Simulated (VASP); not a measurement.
# Nd3Hf (Pm-3m) in VASP: runs at scaled volumes, part 2 of 2

VASP 6.6.1. Earlier steps stand in the parts before.

## Step 3: Equation of state, PBE, collinear spin, ferromagnetic start, 30.01 Å³/atom (volume scaled by 0.96)

Input file INCAR:

```
PREC     = Accurate       # precision mode
ENCUT    = 520            # plane-wave cutoff, eV
EDIFF    = 1E-7           # SCF threshold, eV
ISMEAR   = -1             # smearing method
SIGMA    = 0.05           # smearing width, eV
LREAL    = False          # projectors in reciprocal space
LASPH    = True           # aspherical terms in the spheres
NELM     = 100            # most SCF steps
ALGO     = Normal         # electronic algorithm
ISIF     = 2              # what is computed and relaxed
LWAVE    = False          # write WAVECAR
LCHARG   = False          # write CHGCAR
ISPIN    = 2              # spin polarisation
MAGMOM   = 0 3 3 3        # initial moments
LORBIT   = 11             # projections on sites
LMAXMIX  = 6              # l up to which the mixer works
GGA      = PE             # functional
NBANDS   = 38             # bands
```

Input file KPOINTS:

```
Automatic mesh
0
Gamma
  6 6 6
```

Input file POSCAR:

```
Nd3Hf
1.0
    4.9329459991      0.0000000000      0.0000000000
    0.0000000000      4.9329459991      0.0000000000
    0.0000000000      0.0000000000      4.9329459991
Hf Nd
1 3
Direct
    0.0000000000      0.0000000000      0.0000000000
    0.5000000000      0.5000000000      0.0000000000
    0.5000000000      0.0000000000      0.5000000000
    0.0000000000      0.5000000000      0.5000000000
```

Potentials or basis: VASP PAW PBE potentials, release 64 (Hf_pv, Nd).

Launch:

```
$ cat potpaw_PBE.64/Hf_pv/POTCAR potpaw_PBE.64/Nd/POTCAR > POTCAR
$ mpirun -np 1 vasp_std > vasp.out
```

OUTCAR:

```text
PREC = Accurate
   ENCUT = 520
   EDIFF = 1E-7
   ISMEAR = -1
   LREAL = False
   LASPH = True
   NELM = 100
   ISIF = 2
   ISPIN = 2
   LORBIT = 11
   GGA = PE

 Found     20 irreducible k-points:

 Following reciprocal coordinates:
            Coordinates               Weight
  0.000000  0.000000  0.000000      1.000000
  0.166667  0.000000  0.000000      6.000000
  0.333333  0.000000  0.000000      6.000000
  0.500000  0.000000  0.000000      3.000000
  0.166667  0.166667  0.000000     12.000000
  0.333333  0.166667  0.000000     24.000000
   k-points           NKPTS =     20   k-points in BZ     NKDIM =     20   number of bands    NBANDS=     38
   number of dos      NEDOS =    301   number of ions     NIONS =      4
   total plane-waves  NPLWV =  64000
   dimension x,y,z NGX =    40 NGY =   40 NGZ =   40
   dimension x,y,z NGXF=    80 NGYF=   80 NGZF=   80
   ions per type =               1   3
   NGX,Y,Z   is equivalent  to a cutoff of  13.48, 13.48, 13.48 a.u.
   NGXF,Y,Z  is equivalent  to a cutoff of  26.96, 26.96, 26.96 a.u.
[... 572 lines left out ...]
  --------------------------------------------------------------------------------------
  -------------------------------------------------------------------------------------
  Total       -0.4239541     -0.4239541     -0.4239541     -0.0000000     -0.0000000     -0.0000000
  in kB       -5.6586180     -5.6586180     -5.6586180     -0.0000000     -0.0000000     -0.0000000
  external PRESSURE =      -5.6586180 kB  Pullay stress =       0.0000000 kB

 VOLUME and BASIS-vectors are now :
 -----------------------------------------------------------------------------
  energy-cutoff  :      520.00
  volume of cell :      120.04
      direct lattice vectors                 reciprocal lattice vectors
     4.932945999  0.000000000  0.000000000     0.202718619  0.000000000  0.000000000
     0.000000000  4.932945999  0.000000000     0.000000000  0.202718619  0.000000000
     0.000000000  0.000000000  4.932945999     0.000000000  0.000000000  0.202718619

 POSITION                                       TOTAL-FORCE (eV/Angst)
 -----------------------------------------------------------------------------------
      0.00000      0.00000      0.00000         0.000000      0.000000      0.000000
      2.46647      2.46647      0.00000         0.000000      0.000000      0.000000
      2.46647      0.00000      2.46647         0.000000      0.000000      0.000000
      0.00000      2.46647      2.46647         0.000000      0.000000      0.000000
 -----------------------------------------------------------------------------------
    total drift:                                0.000000     -0.000000     -0.000000

  FREE ENERGIE OF THE ION-ELECTRON SYSTEM (eV)
  ---------------------------------------------------
  free  energy   TOTEN  =       -28.4091781965 eV

  energy  without entropy=      -28.1985284549  energy(sigma->0) =      -28.30385333

 total charge

# of ion       s       p       d       f       tot
--------------------------------------------------
    1        0.422   6.206   1.425   0.000   8.053
    2        2.025   5.345   0.619   3.235  11.224
    3        2.025   5.345   0.619   3.235  11.224
    4        2.025   5.345   0.619   3.235  11.224
--------------------------------------------------
tot          6.496  22.243   3.281   9.704  41.725

 magnetization (x)

# of ion       s       p       d       f       tot
--------------------------------------------------
    1       -0.003   0.078   0.187   0.000   0.262
    2       -0.006  -0.091   0.153   3.183   3.238
    3       -0.006  -0.091   0.153   3.183   3.238
    4       -0.006  -0.091   0.153   3.183   3.238
--------------------------------------------------
tot         -0.023  -0.196   0.645   9.549   9.976
```

It took 7.2 min on 1 thread of Intel Xeon 6975P-C (Granite Rapids), shared host; peak memory 0.4 GiB.

What came out:

| Item | Value |
| --- | --- |
| Free energy | -28.4092 eV |
| Pressure | -0.6 GPa |
| Band gap on the k mesh | none (metal or under the smearing width) |
| Net moment | 11.94 μB per cell |
| Site moments | Hf +0.26; Nd +3.24 μB |
| Valence electrons inside the program's atomic spheres | Hf 8.05; Nd 11.22 |

Caveat: the magnetic or orbital state may not be the lowest; without U or exact exchange the f levels are misplaced, which can close gaps and shift moments and volumes.

## Step 4: Equation of state, PBE, collinear spin, ferromagnetic start, 30.63 Å³/atom (volume scaled by 0.98)

Input file INCAR:

```
  PREC = Accurate
  ENCUT = 520
  EDIFF = 1E-7
  ISMEAR = -1
  SIGMA = 0.05
  LREAL = F
  LASPH = T
  NELM = 150
  ALGO = Normal
  ISIF = 2
  LWAVE = F
  LCHARG = F
  ISPIN = 2
  MAGMOM = 0 3 3 3
  LORBIT = 11
  LMAXMIX = 6
  GGA = PE
  NBANDS = 38
```

KPOINTS is that of step 3.

Input file POSCAR:

```
Nd3Hf
1.0
    4.9669673915      0.0000000000      0.0000000000
    0.0000000000      4.9669673915      0.0000000000
    0.0000000000      0.0000000000      4.9669673915
Hf Nd
1 3
Direct
    0.0000000000      0.0000000000      0.0000000000
    0.5000000000      0.5000000000      0.0000000000
    0.5000000000      0.0000000000      0.5000000000
    0.0000000000      0.5000000000      0.5000000000
```

Launch:

```
$ cat potpaw_PBE.64/Hf_pv/POTCAR potpaw_PBE.64/Nd/POTCAR > POTCAR
$ mpirun -np 1 vasp_std > vasp.out
```

It took 11 min on 1 thread of Intel Xeon 6975P-C (Granite Rapids), shared host; peak memory 0.39 GiB.

The run converged. Its results:

```
Free energy                                           : -28.7305 eV
Pressure                                              : -1.3 GPa
Band gap on the k mesh                                : none (metal or under the smearing width)
Net moment                                            : 11.89 μB per cell
Site moments                                          : Hf +0.27; Nd +3.23 μB
Valence electrons inside the program's atomic spheres : Hf 8.04; Nd 11.21
```

Caveat: the magnetic or orbital state may not be the lowest; without U or exact exchange the f levels are misplaced, which can close gaps and shift moments and volumes.
